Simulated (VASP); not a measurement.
# Mn3SbN (Pm-3m) in VASP: single point with r2SCAN

Aim: the single point of Mn3SbN with r2SCAN.

Program: VASP 6.6.1. These are calculated values, not measurements. Logs are shortened: lines on timing, memory, paths and dates and some standing lists are left out, and cuts for length are marked.

## Step 1: The cell of the first run

Symmetry: Pm-3m, No. 221, cubic system. The conventional cell has a = 4.125 Å, b = 4.125 Å, c = 4.125 Å, α = 90.00°, β = 90.00°, γ = 90.00°. Within 2.7 Å of Mn (site symmetry 4/mmm) lie 2 N at 2.06 Å. Sb (site symmetry m-3m) has 12 Mn at 2.92 Å and 8 N at 3.57 Å within 3.8 Å. Within 2.7 Å of N (site symmetry m-3m) lie 6 Mn at 2.06 Å.

## Step 2: Single point, r2SCAN, collinear spin, ferromagnetic start (14.04 Å³/atom)

The input, POSCAR:

```
Mn3SbN
1.0
    4.1251258262      0.0000000000      0.0000000000
    0.0000000000      4.1251258262      0.0000000000
    0.0000000000      0.0000000000      4.1251258262
Mn Sb N
3 1 1
Direct
    0.0000000000      0.5000000000      0.0000000000
    0.5000000000      0.0000000000      0.0000000000
    0.0000000000      0.0000000000      0.5000000000
    0.5000000000      0.5000000000      0.5000000000
    0.0000000000      0.0000000000      0.0000000000
```

The input, INCAR.step1:

```
SYSTEM = Mn3SbN
PREC = Accurate ; ENCUT = 660
ISMEAR = 0 ; SIGMA = 0.1
LREAL = .FALSE. ; LASPH = .TRUE.
NELM = 200 ; ISPIN = 2
MAGMOM = 3.72 3.72 3.72 0 0 ; LMAXMIX = 4
NBANDS = 44 ; GGA = PE
ALGO = Normal ; EDIFF = 1E-5
LWAVE = .TRUE. ; LCHARG = .FALSE.
GGA_COMPAT = .FALSE.
```

The input, INCAR.step2:

```
SYSTEM = Mn3SbN
PREC = Accurate ; ENCUT = 660
EDIFF = 1E-6 ; ISMEAR = 0
SIGMA = 0.1 ; LREAL = .FALSE.
LASPH = .TRUE. ; NELM = 200
ALGO = Normal ; ISIF = 2
LWAVE = .FALSE. ; LCHARG = .TRUE.
ISPIN = 2 ; MAGMOM = 3.72 3.72 3.72 0 0
LORBIT = 11 ; LMAXMIX = 4
METAGGA = R2SCAN ; LMIXTAU = .TRUE.
LELF = .TRUE. ; LVHAR = .TRUE.
NBANDS = 44 ; ISTART = 1
GGA_COMPAT = .FALSE.
```

The input, KPOINTS:

```
Automatic mesh
0
G
  8 8 8
  0 0 0
```

Potentials or basis: VASP PAW PBE potentials, release 64 (Mn_sv, Sb_d_GW, N).

Command:

```console
$ cat potpaw_PBE.64/Mn_sv/POTCAR potpaw_PBE.64/Sb_d_GW/POTCAR potpaw_PBE.64/N/POTCAR > POTCAR
$ cp INCAR.step1 INCAR
$ mpirun -np 1 vasp_std > vasp.out
$ cp INCAR.step2 INCAR
$ mpirun -np 1 vasp_std > vasp.out
```

OUTCAR:

```text
SYSTEM = Mn3SbN
   PREC = Accurate
   ENCUT = 660
   EDIFF = 1E-6
   ISMEAR = 0
   LREAL = .FALSE.
   LASPH = .TRUE.
   NELM = 200
   ISIF = 2
   ISPIN = 2
   LORBIT = 11
   METAGGA = R2SCAN
   ISTART = 1

 ion  position               nearest neighbor table
   1  0.000  0.500  0.000-   5 2.06   5 2.06   4 2.92   4 2.92   4 2.92   4 2.92
   2  0.500  0.000  0.000-   5 2.06   5 2.06   4 2.92   4 2.92   4 2.92   4 2.92
   3  0.000  0.000  0.500-   5 2.06   5 2.06   4 2.92   4 2.92   4 2.92   4 2.92
   4  0.500  0.500  0.500-   1 2.92   2 2.92   3 2.92   1 2.92   2 2.92   2 2.92   3 2.92   2 2.92
                             1 2.92   3 2.92   1 2.92   3 2.92
   5  0.000  0.000  0.000-   1 2.06   2 2.06   3 2.06   3 2.06   1 2.06   2 2.06

  LATTYP: Found a simple cubic cell.
 ALAT       =     4.1251258262

  Lattice vectors:

 A1 = (   4.1251258262,   0.0000000000,   0.0000000000)
 A2 = (   0.0000000000,   4.1251258262,   0.0000000000)
 A3 = (   0.0000000000,   0.0000000000,   4.1251258262)

Analysis of symmetry for initial positions (statically):
=====================================================================
 Subroutine PRICEL returns:
 Original cell was already a primitive cell.

 Routine SETGRP: Setting up the symmetry group for a
 simple cubic supercell.

 Subroutine GETGRP returns: Found 48 space group operations
 (whereof 48 operations were pure point group operations)
 out of a pool of 48 trial point group operations.

The static configuration has the point symmetry O_h .

Analysis of symmetry for dynamics (positions and initial velocities):
=====================================================================
 Subroutine PRICEL returns:
 Original cell was already a primitive cell.

 Routine SETGRP: Setting up the symmetry group for a
 simple cubic supercell.

 Subroutine GETGRP returns: Found 48 space group operations
 (whereof 48 operations were pure point group operations)
 out of a pool of 48 trial point group operations.

The dynamic configuration has the point symmetry O_h .

Analysis of structural, dynamic, and magnetic symmetry:
=====================================================================
 Subroutine PRICEL returns:
 Original cell was already a primitive cell.

 Routine SETGRP: Setting up the symmetry group for a
 simple cubic supercell.

 Subroutine GETGRP returns: Found 48 space group operations
[... 140 lines left out ...]
 spin polarized calculation
 Gauss-broadening in eV      SIGMA  =   0.10
  energy-cutoff  :      660.00
  volume of cell :       70.20
 maximum number of plane-waves:      2730
 NGX is ok and might be reduce to    36
   NGX = 17   NGY = 17   NGZ = 17

 number of electron      64.9999929 magnetization      11.0850273

 Free energy of the ion-electron system (eV)
  ---------------------------------------------------
  ext. energy  EPLUGINS =         0.00000000
  ---------------------------------------------------
  free energy    TOTEN  =       -80.40188476 eV

  energy without entropy =      -80.37843957  energy(sigma->0) =      -80.39016217

 E-fermi :  10.5178     XC(G=0): -13.1332

 val. band max:       10.5137209392   @ k =   0.3750   0.1250   0.0000
 cond. band min:      10.5179096074   @ k =   0.3750   0.3750   0.2500
 fundamental gap:      0.0041886682
 Fermi energy:        10.5178194566

 spin component 1

 k-point     1 :       0.0000    0.0000    0.0000
  band No.  band energies     occupation
      1     -74.5874      1.00000
      2     -74.5686      1.00000
      3     -74.5686      1.00000
      4     -42.1580      1.00000
      5     -42.1580      1.00000
      6     -42.1580      1.00000
[... 1117 lines left out ...]
     43      15.5106      0.00000
     44      16.2354      0.00000

 [... further k-points ...]

 spin component 2

 k-point     1 :       0.0000    0.0000    0.0000
  band No.  band energies     occupation
      1     -69.5500      1.00000
      2     -69.5271      1.00000
      3     -69.5271      1.00000
      4     -37.2305      1.00000
      5     -37.2305      1.00000
      6     -37.2305      1.00000
[... 1117 lines left out ...]
     43      17.1833      0.00000
     44      17.8653      0.00000

 [... further k-points ...]

------------------------ aborting loop because EDIFF is reached ----------------------------------------

  FORCE on cell =-STRESS in cart. coord.  units (eV):
  Direction    XX          YY          ZZ          XY          YZ          ZX
  --------------------------------------------------------------------------------------
  -------------------------------------------------------------------------------------
  Total        0.2695157      0.2695157      0.2695157     -0.0000000     -0.0000000      0.0000000
  in kB        6.1515277      6.1515277      6.1515277     -0.0000000     -0.0000000      0.0000000
  external PRESSURE =       6.1515277 kB  Pullay stress =       0.0000000 kB

 VOLUME and BASIS-vectors are now :
 -----------------------------------------------------------------------------
  energy-cutoff  :      660.00
  volume of cell :       70.20
      direct lattice vectors                 reciprocal lattice vectors
     4.125125826  0.000000000  0.000000000     0.242416848  0.000000000  0.000000000
     0.000000000  4.125125826  0.000000000     0.000000000  0.242416848  0.000000000
     0.000000000  0.000000000  4.125125826     0.000000000  0.000000000  0.242416848

 POSITION                                       TOTAL-FORCE (eV/Angst)
 -----------------------------------------------------------------------------------
      0.00000      2.06256      0.00000         0.000000      0.000000      0.000000
      2.06256      0.00000      0.00000         0.000000      0.000000      0.000000
      0.00000      0.00000      2.06256         0.000000      0.000000      0.000000
      2.06256      2.06256      2.06256         0.000000      0.000000      0.000000
      0.00000      0.00000      0.00000         0.000000      0.000000      0.000000
 -----------------------------------------------------------------------------------
    total drift:                                0.000000      0.000000     -0.000000

  FREE ENERGIE OF THE ION-ELECTRON SYSTEM (eV)
  ---------------------------------------------------
  free  energy   TOTEN  =       -80.4018847634 eV

  energy  without entropy=      -80.3784395671  energy(sigma->0) =      -80.39016217

 total charge

# of ion       s       p       d       f       tot
--------------------------------------------------
    1        2.151   6.041   4.733   0.000  12.925
    2        2.151   6.041   4.733   0.000  12.925
    3        2.151   6.041   4.733   0.000  12.925
    4        1.067   1.588  10.053   0.016  12.723
    5        1.241   2.482   0.000   0.000   3.723
--------------------------------------------------
tot          8.760  22.194  24.252   0.016  55.222

 magnetization (x)

# of ion       s       p       d       f       tot
--------------------------------------------------
    1        0.031   0.013   3.426   0.000   3.470
    2        0.031   0.013   3.426   0.000   3.470
    3        0.031   0.013   3.426   0.000   3.470
    4        0.077  -0.096  -0.002   0.006  -0.017
    5        0.004  -0.016   0.000   0.000  -0.012
--------------------------------------------------
tot          0.174  -0.074  10.277   0.006  10.382
```

OUTCAR.step1:

```text
SYSTEM = Mn3SbN
   PREC = Accurate
   ENCUT = 660
   ISMEAR = 0
   LREAL = .FALSE.
   LASPH = .TRUE.
[... 2513 lines left out ...]
      0.00000      0.00000      2.06256         0.000000      0.000000      0.000000
      2.06256      2.06256      2.06256         0.000000      0.000000      0.000000
      0.00000      0.00000      0.00000         0.000000      0.000000      0.000000
 -----------------------------------------------------------------------------------
    total drift:                                0.000000      0.000000     -0.000000

  FREE ENERGIE OF THE ION-ELECTRON SYSTEM (eV)
  ---------------------------------------------------
  free  energy   TOTEN  =       -39.7367672250 eV

  energy  without entropy=      -39.7061705577  energy(sigma->0) =      -39.72146889
```

OSZICAR.step1:

```text
N       E                     dE             d eps       ncg     rms          rms(c)
DAV:   1     0.123500225299E+04    0.12350E+04   -0.34393E+04  9952   0.123E+04
DAV:   2     0.157999448424E+03   -0.10770E+04   -0.10362E+04  9624   0.227E+03
DAV:   3    -0.193744314467E+02   -0.17737E+03   -0.16968E+03 10148   0.486E+02
DAV:   4    -0.384450924903E+02   -0.19071E+02   -0.18668E+02 11792   0.138E+02
DAV:   5    -0.427661713182E+02   -0.43211E+01   -0.42574E+01 11744   0.350E+01    0.260E+01
DAV:   6    -0.412741841933E+02    0.14920E+01   -0.56905E+01 10592   0.824E+01    0.241E+01
DAV:   7    -0.395628070562E+02    0.17114E+01   -0.17759E+01 11120   0.579E+01    0.958E+00
DAV:   8    -0.397028783341E+02   -0.14007E+00   -0.20412E+00 10680   0.103E+01    0.459E+00
DAV:   9    -0.397276884265E+02   -0.24810E-01   -0.54753E-01 10664   0.582E+00    0.237E+00
DAV:  10    -0.397357211664E+02   -0.80327E-02   -0.15339E-01 11100   0.367E+00    0.862E-01
DAV:  11    -0.397363971356E+02   -0.67597E-03   -0.23956E-02 11080   0.151E+00    0.385E-01
DAV:  12    -0.397367203474E+02   -0.32321E-03   -0.42185E-03 10764   0.583E-01    0.166E-01
DAV:  13    -0.397367460560E+02   -0.25709E-04   -0.68791E-04 10904   0.241E-01    0.742E-02
DAV:  14    -0.397367656791E+02   -0.19623E-04   -0.12426E-04  8644   0.108E-01    0.234E-02
DAV:  15    -0.397367672250E+02   -0.15459E-05   -0.20481E-05  5808   0.563E-02
   1 F= -.39736767E+02 E0= -.39721469E+02  d E =-.305967E-01  mag=     9.0957
```

Run time: 16 min. Hardware: 1 thread of Intel Xeon Platinum 8488C (Sapphire Rapids), shared host; peak memory 0.44 GiB.

What came out:

* Free energy: -80.4019 eV
* Pressure: 0.6 GPa
* Net moment: 11.09 μB per cell
* Site moments: Mn +3.47; Sb -0.02; N -0.01 μB
* Valence electrons inside the program's atomic spheres: Mn 12.93; Sb 12.72; N 3.72

Caveat: the PAW data sets were made with another functional, which shifts forces and pressure a little; spin-orbit coupling is left out, which moves the levels of the heavy elements; the run started ferromagnetic, and an antiferromagnetic order may lie lower in energy.
